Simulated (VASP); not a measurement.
# MgO (Fm-3m) in VASP: single point with PBE

Aim: the single point of MgO with PBE.

Everything below comes from runs of VASP 6.6.1. Logs are shortened: lines on timing, memory, paths and dates and some standing lists are left out, and cuts for length are marked.

## Step 1: The cell of the first run

The structure is cubic, space group Fm-3m (No. 225). Conventional cell: a = 4.212 Å, b = 4.212 Å, c = 4.212 Å, α = 90.00°, β = 90.00°, γ = 90.00°. Mg (site symmetry m-3m) has 6 O at 2.11 Å within 2.8 Å. O (site symmetry m-3m) has 6 Mg at 2.11 Å within 2.8 Å.

## Step 2: Single point, PBE

The input, INCAR:

```
  PREC = Accurate
  ENCUT = 520
  EDIFF = 1E-7
  ISMEAR = -1
  SIGMA = 0.02
  LREAL = F
  LASPH = T
  NELM = 100
  ALGO = Normal
  ISIF = 2
  LWAVE = F
  LCHARG = F
  GGA = PE
  NBANDS = 11
```

The input, KPOINTS:

```
regular mesh
0
Gamma
  10 10 10
```

The input, POSCAR:

```
MgO
1.0
    0.0000000000      2.1060700000      2.1060700000
    2.1060700000      0.0000000000      2.1060700000
    2.1060700000      2.1060700000      0.0000000000
Mg O
1 1
Direct
    0.0000000000      0.0000000000      0.0000000000
    0.5000000000      0.5000000000      0.5000000000
```

Potentials or basis: VASP PAW PBE potentials, release 64 (Mg, O).

Command:

```console
cat potpaw_PBE.64/Mg/POTCAR potpaw_PBE.64/O/POTCAR > POTCAR
mpirun -np 1 vasp_std > vasp.out
```

OUTCAR:

```text
PREC = Accurate
   ENCUT = 520
   EDIFF = 1E-7
   ISMEAR = -1
   LREAL = F
   LASPH = T
   NELM = 100
   ISIF = 2
   GGA = PE

 ion  position               nearest neighbor table
   1  0.000  0.000  0.000-   2 2.11   2 2.11   2 2.11   2 2.11   2 2.11   2 2.11
   2  0.500  0.500  0.500-   1 2.11   1 2.11   1 2.11   1 2.11   1 2.11   1 2.11

  LATTYP: Found a face centered cubic cell.
 ALAT       =     4.2121400000

  Lattice vectors:

 A1 = (   0.0000000000,   2.1060700000,   2.1060700000)
 A2 = (   2.1060700000,   0.0000000000,   2.1060700000)
 A3 = (   2.1060700000,   2.1060700000,   0.0000000000)

Analysis of symmetry for initial positions (statically):
=====================================================================
 Subroutine PRICEL returns:
 Original cell was already a primitive cell.

 Routine SETGRP: Setting up the symmetry group for a
 face centered cubic supercell.

 Subroutine GETGRP returns: Found 48 space group operations
 (whereof 48 operations were pure point group operations)
 out of a pool of 48 trial point group operations.

The static configuration has the point symmetry O_h .

Analysis of symmetry for dynamics (positions and initial velocities):
=====================================================================
 Subroutine PRICEL returns:
 Original cell was already a primitive cell.

 Routine SETGRP: Setting up the symmetry group for a
 face centered cubic supercell.

 Subroutine GETGRP returns: Found 48 space group operations
 (whereof 48 operations were pure point group operations)
 out of a pool of 48 trial point group operations.

The dynamic configuration has the point symmetry O_h .

 Subroutine INISYM returns: Found 48 space group operations
 (whereof 48 operations are pure point group operations),
 and found     1 'primitive' translations

----------------------------------------------------------------------------------------

                                     Primitive cell

  volume of cell :      18.6831

  direct lattice vectors                    reciprocal lattice vectors
     0.000000000  2.106070000  2.106070000    -0.237409013  0.237409013  0.237409013
     2.106070000  0.000000000  2.106070000     0.237409013 -0.237409013  0.237409013
     2.106070000  2.106070000  0.000000000     0.237409013  0.237409013 -0.237409013

  length of vectors
     2.978432757  2.978432757  2.978432757     0.411204473  0.411204473  0.411204473

  position of ions in fractional coordinates (direct lattice)
     0.000000000  0.000000000  0.000000000
     0.500000000  0.500000000  0.500000000

  ion indices of the primitive-cell ions
   primitive index   ion index
                 1           1
                 2           2

----------------------------------------------------------------------------------------

 KPOINTS: regular mesh

Automatic generation of k-mesh.
 Grid dimensions read from file:
 generate k-points for:   10   10   10

 Generating k-lattice:

  Cartesian coordinates                     Fractional coordinates (reciprocal lattice)
    -0.023740901  0.023740901  0.023740901     0.100000000  0.000000000  0.000000000
     0.023740901 -0.023740901  0.023740901     0.000000000  0.100000000  0.000000000
     0.023740901  0.023740901 -0.023740901     0.000000000  0.000000000  0.100000000

  Length of vectors
     0.041120447  0.041120447  0.041120447

  Shift w.r.t. Gamma in fractional coordinates (k-lattice)
     0.000000000  0.000000000  0.000000000

 Subroutine IBZKPT returns following result:
 ===========================================

 Found     47 irreducible k-points:

 Following reciprocal coordinates:
            Coordinates               Weight
  0.000000  0.000000  0.000000      1.000000
  0.100000  0.000000  0.000000      8.000000
  0.200000  0.000000  0.000000      8.000000
  0.300000  0.000000  0.000000      8.000000
  0.400000  0.000000  0.000000      8.000000
  0.500000  0.000000  0.000000      4.000000
[... 16 lines left out ...]
  0.300000  0.300000  0.000000      6.000000
  0.400000  0.300000  0.000000     24.000000
 [... further k-points ...]
   k-points           NKPTS =     47   k-points in BZ     NKDIM =     47   number of bands    NBANDS=     11
   number of dos      NEDOS =    301   number of ions     NIONS =      2
   total plane-waves  NPLWV =  13824
   dimension x,y,z NGX =    24 NGY =   24 NGZ =   24
   dimension x,y,z NGXF=    48 NGYF=   48 NGZF=   48
   ions per type =               1   1
   NGX,Y,Z   is equivalent  to a cutoff of  13.40, 13.40, 13.40 a.u.
   NGXF,Y,Z  is equivalent  to a cutoff of  26.79, 26.79, 26.79 a.u.
 SYSTEM =  unknown system
   PREC   = accura    normal or accurate (medium, high low for compatibility)
   ISTART =      0    job   : 0-new  1-cont  2-samecut
   ICHARG =      2    charge: 1-file 2-atom 10-const
   ISPIN  =      1    spin polarized calculation?
   LNONCOLLINEAR =      F non collinear calculations
   LSORBIT =      F    spin-orbit coupling
   LASPH  =      T    aspherical Exc in radial PAW
   ENCUT  =  520.0 eV  38.22 Ry    6.18 a.u.   5.54  5.54  5.54*2*pi/ulx,y,z
   NELM   =    100;   NELMIN=  2; NELMDL= -5     # of ELM steps
   EDIFF  = 0.1E-06   stopping-criterion for ELM
   LREAL  =      F    real-space projection
   EDIFFG = 0.1E-05   stopping-criterion for IOM
   NSW    =      0    number of steps for IOM
   IBRION =     -1    ionic relax: 0-MD 1-quasi-New 2-CG
   NFREE  =      0    steps in history (QN), initial steepest desc. (CG)
   ISIF   =      2    stress and relaxation
   ISYM   =      2    0-nonsym 1-usesym 2-fastsym
   POTIM  = 0.5000    time-step for ionic-motion
   TEBEG  =    0.0;   TEEND  =   0.0 temperature during run
   PSTRESS=    0.0 pullay stress
   NELECT =       8.0000    total number of electrons
   NUPDOWN=      -1.0000    fix difference up-down
   EMIN   =  10.00;   EMAX   =-10.00  energy-range for DOS
   EFERMI =   0.00;   METHOD = LEGACY
   ISMEAR =    -1;   SIGMA  =   0.02  broadening in eV -4-tet -1-fermi 0-gaus
   EFERMI_NEDOS =   21; number of points for ismear=-14 and -15
   IALGO  =     38    algorithm
   IMIX   =      4    mixing-type and parameters
     AMIX     =   0.40;   BMIX     =  1.00
     AMIX_MAG =   1.60;   BMIX_MAG =  1.00
  volume/ion in A,a.u.               =       9.34        63.04
  Fermi-wavevector in a.u.,A,eV,Ry     =   1.233925  2.331780 20.715828  1.522570
  Thomas-Fermi vector in A             =   2.368636
   LORBIT       =      0    0 simple, 1 ext, 2 COOP (PROOUT), +10 PAW based schemes
   GGA     = PE    functional components
   LHFCALC =     F    Hartree Fock is set to
   AEXX    =    0.0000 exact exchange contribution
   IVDW    =     0    specifies the selected vdW correction
   LEPSILON=     F    determine dielectric tensor
   LRPA    =     F    only Hartree local field effects (RPA)
 non-spin polarized calculation
  energy-cutoff  :      520.00
  volume of cell :       18.68
 maximum number of plane-waves:       531
 NGX is ok and might be reduce to    24
   NGX = 11   NGY = 11   NGZ = 11

 number of electron       8.0000005 magnetization

 Free energy of the ion-electron system (eV)
  ---------------------------------------------------
  ext. energy  EPLUGINS =         0.00000000
  ---------------------------------------------------
  free energy    TOTEN  =       -11.90559415 eV

  energy without entropy =      -11.90559415  energy(sigma->0) =      -11.90559415

 E-fermi :   3.6080     XC(G=0): -11.0784

 val. band max:        3.1864333684   @ k =   0.0000   0.0000   0.0000
 cond. band min:       7.9124138098   @ k =   0.0000   0.0000   0.0000
 fundamental gap:      4.7259804413
 Fermi energy:         3.6080136463

 k-point     1 :       0.0000    0.0000    0.0000
  band No.  band energies     occupation
      1     -14.0767      2.00000
      2       3.1864      2.00000
      3       3.1864      2.00000
      4       3.1864      2.00000
      5       7.9124      0.00000
      6      18.9860      0.00000
      7      18.9860      0.00000
      8      18.9860      0.00000
      9      22.9026      0.00000
     10      24.6768      0.00000
     11      24.6768      0.00000

 k-point     2 :       0.1000    0.0000    0.0000
  band No.  band energies     occupation
      1     -13.9710      2.00000
      2       2.5346      2.00000
      3       3.1189      2.00000
      4       3.1189      2.00000
      5       8.5412      0.00000
      6      17.7366      0.00000
      7      19.2260      0.00000
      8      19.2260      0.00000
      9      23.9487      0.00000
     10      23.9487      0.00000
     11      24.5593      0.00000

 k-point     3 :       0.2000    0.0000    0.0000
  band No.  band energies     occupation
      1     -13.6803      2.00000
      2       1.2139      2.00000
      3       2.9478      2.00000
      4       2.9478      2.00000
      5       9.7376      0.00000
      6      16.2242      0.00000
      7      19.7098      0.00000
      8      19.7098      0.00000
      9      23.2573      0.00000
     10      23.2573      0.00000
     11      25.4506      0.00000

 k-point     4 :       0.3000    0.0000    0.0000
  band No.  band energies     occupation
      1     -13.2881      2.00000
      2      -0.1072      2.00000
      3       2.7466      2.00000
      4       2.7466      2.00000
      5      10.6746      0.00000
      6      15.5371      0.00000
      7      19.8252      0.00000
      8      19.8252      0.00000
      9      23.7031      0.00000
     10      23.7031      0.00000
     11      24.8350      0.00000
[... 239 lines left out ...]
 k-point    22 :      -0.2000    0.2000    0.0000
  band No.  band energies     occupation
      1     -13.1716      2.00000
      2       0.0900      2.00000
      3       1.8510      2.00000
      4       2.7432      2.00000
      5      11.6314      0.00000
      6      15.0925      0.00000
      7      18.2968      0.00000
      8      20.9798      0.00000
      9      21.6635      0.00000
     10      24.5506      0.00000
     11      28.0222      0.00000

 k-point    23 :       0.3000    0.3000    0.0000
  band No.  band energies     occupation
      1     -13.0861      2.00000
      2       0.0357      2.00000
      3       2.2496      2.00000
      4       2.2496      2.00000
      5      12.0384      0.00000
      6      13.6199      0.00000
      7      17.6158      0.00000
      8      21.1227      0.00000
      9      21.1227      0.00000
     10      27.3307      0.00000
     11      30.5665      0.00000

 k-point    24 :       0.4000    0.3000    0.0000
  band No.  band energies     occupation
      1     -12.8388      2.00000
      2      -0.3884      2.00000
      3       1.8838      2.00000
      4       2.1024      2.00000
      5      12.7588      0.00000
      6      13.3662      0.00000
      7      16.7883      0.00000
      8      21.3648      0.00000
      9      21.5711      0.00000
     10      28.0736      0.00000
     11      30.1641      0.00000

 [... further k-points ...]
[... 5 lines left out ...]
  --------------------------------------------------------------------------------------
  -------------------------------------------------------------------------------------
  Total        0.4609295      0.4609295      0.4609295      0.0000000      0.0000000      0.0000000
  in kB       39.5272599     39.5272599     39.5272599      0.0000000      0.0000000      0.0000000
  external PRESSURE =      39.5272599 kB  Pullay stress =       0.0000000 kB

 VOLUME and BASIS-vectors are now :
 -----------------------------------------------------------------------------
  energy-cutoff  :      520.00
  volume of cell :       18.68
      direct lattice vectors                 reciprocal lattice vectors
     0.000000000  2.106070000  2.106070000    -0.237409013  0.237409013  0.237409013
     2.106070000  0.000000000  2.106070000     0.237409013 -0.237409013  0.237409013
     2.106070000  2.106070000  0.000000000     0.237409013  0.237409013 -0.237409013

 POSITION                                       TOTAL-FORCE (eV/Angst)
 -----------------------------------------------------------------------------------
      0.00000      0.00000      0.00000        -0.000000     -0.000000      0.000000
      2.10607      2.10607      2.10607         0.000000      0.000000      0.000000
 -----------------------------------------------------------------------------------
    total drift:                               -0.000000     -0.000000      0.000000

  FREE ENERGIE OF THE ION-ELECTRON SYSTEM (eV)
  ---------------------------------------------------
  free  energy   TOTEN  =       -11.9055941505 eV

  energy  without entropy=      -11.9055941505  energy(sigma->0) =      -11.90559415
```

It took 4.3 s on 1 thread of Intel Xeon 6975P-C (Granite Rapids), shared host; peak memory 0.14 GiB.

Results:

```
Free energy            : -11.9056 eV
Pressure               : 4.0 GPa
Band gap on the k mesh : 4.73 eV, direct
```

Levels at points of the mesh, in eV from the valence-band top:
```
           k point  band 2  band 3  band 4  band 5  band 6  band 7
(0.00, 0.00, 0.00)    0.00    0.00    0.00    4.73   15.80   15.80
(0.50, 0.00, 0.00)   -4.62   -0.65   -0.65    7.90   12.61   16.31
(0.50, 0.50, 0.00)   -4.08   -1.35   -1.35    9.12    9.97   13.10
```

PBE gaps usually lie below the measured ones, often by a third to a half.
